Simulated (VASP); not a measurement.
# Cu7AuS8 (a cell with a defect) in VASP: single point with r2SCAN+D3(BJ)

Aim: the single point of Cu7AuS8 (a cell with a defect) with r2SCAN+D3(BJ).

Program: VASP 6.6.1. These are calculated values, not measurements. Logs are shortened: lines on timing, memory, paths and dates and some standing lists are left out, and cuts for length are marked.

### Step 1. The cell of the first run

The cell holds a defect, 16 atoms: a = 6.901 Å, b = 6.901 Å, c = 6.901 Å, α = 60.00°, β = 60.00°, γ = 60.00°.

### Step 2. Single point, r2SCAN+D3(BJ)

Contents of POSCAR:

```
Cu7AuS8
1.0
    0.0000000000      4.8798060000      4.8798060000
    4.8798060000      0.0000000000      4.8798060000
    4.8798060000      4.8798060000      0.0000000000
Au S Cu
1 8 7
Direct
    0.0000000000      0.0000000000      0.0000000000
    0.2500000000      0.2500000000      0.2500000000
    0.2500000000      0.2500000000      0.7500000000
    0.2500000000      0.7500000000      0.2500000000
    0.2500000000      0.7500000000      0.7500000000
    0.7500000000      0.2500000000      0.2500000000
    0.7500000000      0.2500000000      0.7500000000
    0.7500000000      0.7500000000      0.2500000000
    0.7500000000      0.7500000000      0.7500000000
    0.0000000000      0.0000000000      0.5000000000
    0.0000000000      0.5000000000      0.0000000000
    0.0000000000      0.5000000000      0.5000000000
    0.5000000000      0.0000000000      0.0000000000
    0.5000000000      0.0000000000      0.5000000000
    0.5000000000      0.5000000000      0.0000000000
    0.5000000000      0.5000000000      0.5000000000
```

Contents of INCAR.step1:

```
ALGO = Normal
EDIFF = 1E-5
ENCUT = 580
GGA = PE
GGA_COMPAT = F
ISMEAR = -1
LASPH = T
LCHARG = F
LREAL = F
LWAVE = T
NBANDS = 82
NELM = 120
PREC = Accurate
SIGMA = 0.1
```

Contents of INCAR.step2:

```
ALGO = Normal
EDIFF = 1E-6
ENCUT = 580
GGA_COMPAT = F
ISIF = 2
ISMEAR = -1
ISTART = 1
IVDW = 12
LASPH = T
LCHARG = F
LMIXTAU = T
LREAL = F
LWAVE = F
METAGGA = R2SCAN
NBANDS = 82
NELM = 120
PREC = Accurate
SIGMA = 0.1
VDW_A1 = 0.49484001
VDW_A2 = 5.73083694
VDW_S6 = 1.0
VDW_S8 = 0.78981345
```

Contents of KPOINTS:

```
k-points
0
Gamma
  2 2 2
```

Potentials or basis: VASP PAW PBE potentials, release 64 (Au, S, Cu).

Command:

```bash
$ cat potpaw_PBE.64/Au/POTCAR potpaw_PBE.64/S/POTCAR potpaw_PBE.64/Cu/POTCAR > POTCAR
$ cp INCAR.step1 INCAR
$ mpirun -np 1 vasp_std > vasp.out
$ cp INCAR.step2 INCAR
$ mpirun -np 1 vasp_std > vasp.out
```

OUTCAR:

```text
EDIFF = 1E-6
   ENCUT = 580
   ISIF = 2
   ISMEAR = -1
   ISTART = 1
   IVDW = 12
   LASPH = T
   LREAL = F
   METAGGA = R2SCAN
   NELM = 120
   PREC = Accurate
 IVDW          = 12

 ion  position               nearest neighbor table
   1  0.000  0.000  0.000-   3 2.44   4 2.44   5 2.44   6 2.44   7 2.44   8 2.44
   2  0.250  0.250  0.250-  10 2.44  11 2.44  12 2.44  13 2.44  14 2.44  15 2.44
   3  0.250  0.250  0.750-   1 2.44  11 2.44  12 2.44  13 2.44  14 2.44  16 2.44
   4  0.250  0.750  0.250-   1 2.44  10 2.44  12 2.44  13 2.44  15 2.44  16 2.44
   5  0.250  0.750  0.750-   1 2.44  10 2.44  11 2.44  14 2.44  15 2.44  16 2.44
   6  0.750  0.250  0.250-   1 2.44  10 2.44  11 2.44  14 2.44  15 2.44  16 2.44
[... 8 lines left out ...]
  15  0.500  0.500  0.000-   2 2.44   4 2.44   5 2.44   6 2.44   7 2.44   9 2.44
  16  0.500  0.500  0.500-   3 2.44   4 2.44   5 2.44   6 2.44   7 2.44   8 2.44

  LATTYP: Found a face centered cubic cell.
 ALAT       =     9.7596120000

  Lattice vectors:

 A1 = (   0.0000000000,   4.8798060000,   4.8798060000)
 A2 = (   4.8798060000,   0.0000000000,   4.8798060000)
 A3 = (   4.8798060000,   4.8798060000,   0.0000000000)

Analysis of symmetry for initial positions (statically):
=====================================================================
 Subroutine PRICEL returns:
 Original cell was already a primitive cell.

 Routine SETGRP: Setting up the symmetry group for a
 face centered cubic supercell.

 Subroutine GETGRP returns: Found 48 space group operations
 (whereof 48 operations were pure point group operations)
 out of a pool of 48 trial point group operations.

The static configuration has the point symmetry O_h .

Analysis of symmetry for dynamics (positions and initial velocities):
=====================================================================
 Subroutine PRICEL returns:
 Original cell was already a primitive cell.

 Routine SETGRP: Setting up the symmetry group for a
 face centered cubic supercell.

 Subroutine GETGRP returns: Found 48 space group operations
 (whereof 48 operations were pure point group operations)
 out of a pool of 48 trial point group operations.

The dynamic configuration has the point symmetry O_h .

 Subroutine INISYM returns: Found 48 space group operations
 (whereof 48 operations are pure point group operations),
 and found     1 'primitive' translations

----------------------------------------------------------------------------------------

                                     Primitive cell

  volume of cell :     232.4008

  direct lattice vectors                    reciprocal lattice vectors
     0.000000000  4.879806000  4.879806000    -0.102463090  0.102463090  0.102463090
     4.879806000  0.000000000  4.879806000     0.102463090 -0.102463090  0.102463090
     4.879806000  4.879806000  0.000000000     0.102463090  0.102463090 -0.102463090

  length of vectors
     6.901087827  6.901087827  6.901087827     0.177471277  0.177471277  0.177471277

  position of ions in fractional coordinates (direct lattice)
     0.000000000  0.000000000  0.000000000
     0.250000000  0.250000000  0.250000000
     0.250000000  0.250000000  0.750000000
     0.250000000  0.750000000  0.250000000
     0.250000000  0.750000000  0.750000000
     0.750000000  0.250000000  0.250000000
[... 8 lines left out ...]
     0.500000000  0.500000000  0.000000000
     0.500000000  0.500000000  0.500000000

  ion indices of the primitive-cell ions
   primitive index   ion index
                 1           1
                 2           2
                 3           3
                 4           4
                 5           5
                 6           6
[... 8 lines left out ...]
                15          15
                16          16

----------------------------------------------------------------------------------------

 KPOINTS: k-points

Automatic generation of k-mesh.
 Grid dimensions read from file:
 generate k-points for:    2    2    2

 Generating k-lattice:

  Cartesian coordinates                     Fractional coordinates (reciprocal lattice)
    -0.051231545  0.051231545  0.051231545     0.500000000  0.000000000  0.000000000
     0.051231545 -0.051231545  0.051231545     0.000000000  0.500000000  0.000000000
     0.051231545  0.051231545 -0.051231545     0.000000000  0.000000000  0.500000000

  Length of vectors
     0.088735639  0.088735639  0.088735639

  Shift w.r.t. Gamma in fractional coordinates (k-lattice)
     0.000000000  0.000000000  0.000000000

 Subroutine IBZKPT returns following result:
 ===========================================

 Found      3 irreducible k-points:

 Following reciprocal coordinates:
            Coordinates               Weight
  0.000000  0.000000  0.000000      1.000000
  0.500000  0.000000  0.000000      4.000000
  0.500000  0.500000  0.000000      3.000000
   k-points           NKPTS =      3   k-points in BZ     NKDIM =      3   number of bands    NBANDS=     82
   number of dos      NEDOS =    301   number of ions     NIONS =     16
   total plane-waves  NPLWV = 157464
   dimension x,y,z NGX =    54 NGY =   54 NGZ =   54
   dimension x,y,z NGXF=   108 NGYF=  108 NGZF=  108
   ions per type =               1   8   7
   NGX,Y,Z   is equivalent  to a cutoff of  13.01, 13.01, 13.01 a.u.
   NGXF,Y,Z  is equivalent  to a cutoff of  26.02, 26.02, 26.02 a.u.
 SYSTEM =  unknown system
   PREC   = accura    normal or accurate (medium, high low for compatibility)
   ISTART =      1    job   : 0-new  1-cont  2-samecut
   ICHARG =      0    charge: 1-file 2-atom 10-const
   ISPIN  =      1    spin polarized calculation?
   LNONCOLLINEAR =      F non collinear calculations
   LSORBIT =      F    spin-orbit coupling
   LASPH  =      T    aspherical Exc in radial PAW
   ENCUT  =  580.0 eV  42.63 Ry    6.53 a.u.  13.55 13.55 13.55*2*pi/ulx,y,z
   NELM   =    120;   NELMIN=  2; NELMDL=  0     # of ELM steps
   EDIFF  = 0.1E-05   stopping-criterion for ELM
   LREAL  =      F    real-space projection
   EDIFFG = 0.1E-04   stopping-criterion for IOM
   NSW    =      0    number of steps for IOM
   IBRION =     -1    ionic relax: 0-MD 1-quasi-New 2-CG
   NFREE  =      0    steps in history (QN), initial steepest desc. (CG)
   ISIF   =      2    stress and relaxation
   ISYM   =      2    0-nonsym 1-usesym 2-fastsym
   POTIM  = 0.5000    time-step for ionic-motion
   TEBEG  =    0.0;   TEEND  =   0.0 temperature during run
   PSTRESS=    0.0 pullay stress
   NELECT =     136.0000    total number of electrons
   NUPDOWN=      -1.0000    fix difference up-down
   EMIN   =  10.00;   EMAX   =-10.00  energy-range for DOS
   EFERMI =   0.00;   METHOD = LEGACY
   ISMEAR =    -1;   SIGMA  =   0.10  broadening in eV -4-tet -1-fermi 0-gaus
   EFERMI_NEDOS =   21; number of points for ismear=-14 and -15
   IALGO  =     38    algorithm
   IMIX   =      4    mixing-type and parameters
     AMIX     =   0.40;   BMIX     =  1.00
     AMIX_MAG =   1.60;   BMIX_MAG =  1.00
  volume/ion in A,a.u.               =      14.53        98.02
  Fermi-wavevector in a.u.,A,eV,Ry     =   1.369331  2.587661 25.511857  1.875069
  Thomas-Fermi vector in A             =   2.495216
   LORBIT       =      0    0 simple, 1 ext, 2 COOP (PROOUT), +10 PAW based schemes
   METAGGA = R2SCAN    functional components
   LHFCALC =     F    Hartree Fock is set to
   AEXX    =    0.0000 exact exchange contribution
   IVDW    =    12    specifies the selected vdW correction
   LEPSILON=     F    determine dielectric tensor
   LRPA    =     F    only Hartree local field effects (RPA)
 non-spin polarized calculation
  energy-cutoff  :      580.00
  volume of cell :      232.40
 maximum number of plane-waves:      7391
   NGX = 27   NGY = 27   NGZ = 27

 number of electron     136.0000022 magnetization

 Free energy of the ion-electron system (eV)
  ---------------------------------------------------
  ext. energy  EPLUGINS =         0.00000000
  ---------------------------------------------------
  free energy    TOTEN  =      -192.93012888 eV

  energy without entropy =     -192.75345852  energy(sigma->0) =     -192.84179370

 E-fermi :   7.2647     XC(G=0): -12.2143

 val. band max:        6.7015286676   @ k =   0.5000   0.0000   0.0000
 cond. band min:       7.2779999927   @ k =   0.5000   0.0000   0.0000
 fundamental gap:      0.5764713251
 Fermi energy:         7.2647488280

 k-point     1 :       0.0000    0.0000    0.0000
  band No.  band energies     occupation
      1      -8.5124      2.00000
      2      -6.5655      2.00000
      3      -6.5655      2.00000
      4      -6.5655      2.00000
      5      -6.4799      2.00000
      6      -6.4799      2.00000
[... 72 lines left out ...]
     79      11.8460      0.00000
     80      11.9312      0.00000

 k-point     2 :       0.5000    0.0000    0.0000
  band No.  band energies     occupation
      1      -7.7937      2.00000
      2      -7.6149      2.00000
      3      -6.6312      2.00000
      4      -6.6312      2.00000
      5      -6.4450      2.00000
      6      -6.4450      2.00000
[... 72 lines left out ...]
     79      13.0009      0.00000
     80      13.0589      0.00000

 k-point     3 :       0.5000    0.5000    0.0000
  band No.  band energies     occupation
      1      -7.6313      2.00000
      2      -7.3583      2.00000
      3      -6.9346      2.00000
      4      -6.7404      2.00000
      5      -6.7404      2.00000
      6      -6.4958      2.00000
[... 72 lines left out ...]
     79      12.9649      0.00000
     80      13.1787      0.00000
 [bands above 80 left out]

------------------------ aborting loop because EDIFF is reached ----------------------------------------

 Edisp (eV)   -3.45615

 E8    (eV) :    -1.0534

  FORCE on cell =-STRESS in cart. coord.  units (eV):
  Direction    XX          YY          ZZ          XY          YZ          ZX
  --------------------------------------------------------------------------------------
  -------------------------------------------------------------------------------------
  Total       0.77840     0.77840     0.77840     0.00000    -0.00000     0.00000
  in kB       5.36631     5.36631     5.36631     0.00000    -0.00000     0.00000
  external pressure =        5.37 kB  Pullay stress =        0.00 kB

 VOLUME and BASIS-vectors are now :
 -----------------------------------------------------------------------------
  energy-cutoff  :      580.00
  volume of cell :      232.40
      direct lattice vectors                 reciprocal lattice vectors
     0.000000000  4.879806000  4.879806000    -0.102463090  0.102463090  0.102463090
     4.879806000  0.000000000  4.879806000     0.102463090 -0.102463090  0.102463090
     4.879806000  4.879806000  0.000000000     0.102463090  0.102463090 -0.102463090

 POSITION                                       TOTAL-FORCE (eV/Angst)
 -----------------------------------------------------------------------------------
      0.00000      0.00000      0.00000         0.000000      0.000000      0.000000
      2.43990      2.43990      2.43990         0.000000      0.000000     -0.000000
      4.87981      4.87981      2.43990         0.000000      0.000000      0.696609
      4.87981      2.43990      4.87981         0.000000      0.696609      0.000000
      7.31971      4.87981      4.87981        -0.696609      0.000000      0.000000
      2.43990      4.87981      4.87981         0.696609      0.000000      0.000000
[... 8 lines left out ...]
      2.43990      2.43990      4.87981        -0.000000     -0.000000      0.000000
      4.87981      4.87981      4.87981         0.000000      0.000000      0.000000
 -----------------------------------------------------------------------------------
    total drift:                               -0.000000      0.000000     -0.000000

  FREE ENERGIE OF THE ION-ELECTRON SYSTEM (eV)
  ---------------------------------------------------
  free  energy   TOTEN  =      -196.3862797197 eV

  energy  without entropy=     -196.2096093584  energy(sigma->0) =     -196.29794454
```

It took 21 min on 1 thread of Intel Xeon 8259CL, shared host; peak memory 0.48 GiB.

Results:

* Free energy: -196.3863 eV
* Pressure: 0.5 GPa
* Largest force: 0.697 eV/Å
* Band gap on the k mesh: zero (bands 68 and 69 overlap by 0.95 eV)
* Dispersion energy per atom: -0.216 eV

Forces in eV/Å, atoms in the order of the input:
```
Au   0.000  0.000  0.000
S    0.000  0.000  0.000
S    0.000  0.000  0.697
S    0.000  0.697  0.000
S   -0.697  0.000  0.000
S    0.697  0.000  0.000
S    0.000 -0.697  0.000
S    0.000  0.000 -0.697
S    0.000  0.000  0.000
Cu   0.000  0.000  0.000
Cu   0.000  0.000  0.000
Cu   0.000  0.000  0.000
Cu   0.000  0.000  0.000
Cu   0.000  0.000  0.000
Cu   0.000  0.000  0.000
Cu   0.000  0.000  0.000
```

Caveat: the k points lie up to 0.56 Å⁻¹ apart, too coarse for converged energies and pressures of a metal; the PAW data sets were made with another functional, which shifts forces and pressure a little; spin-orbit coupling is left out, which moves the levels of the heavy elements. With open d or f shells a metallic result of r2SCAN can be an artefact of self-interaction; +U or a hybrid may open a gap.

The gap in the log of VASP goes by the Fermi energy; the results here count the filled bands.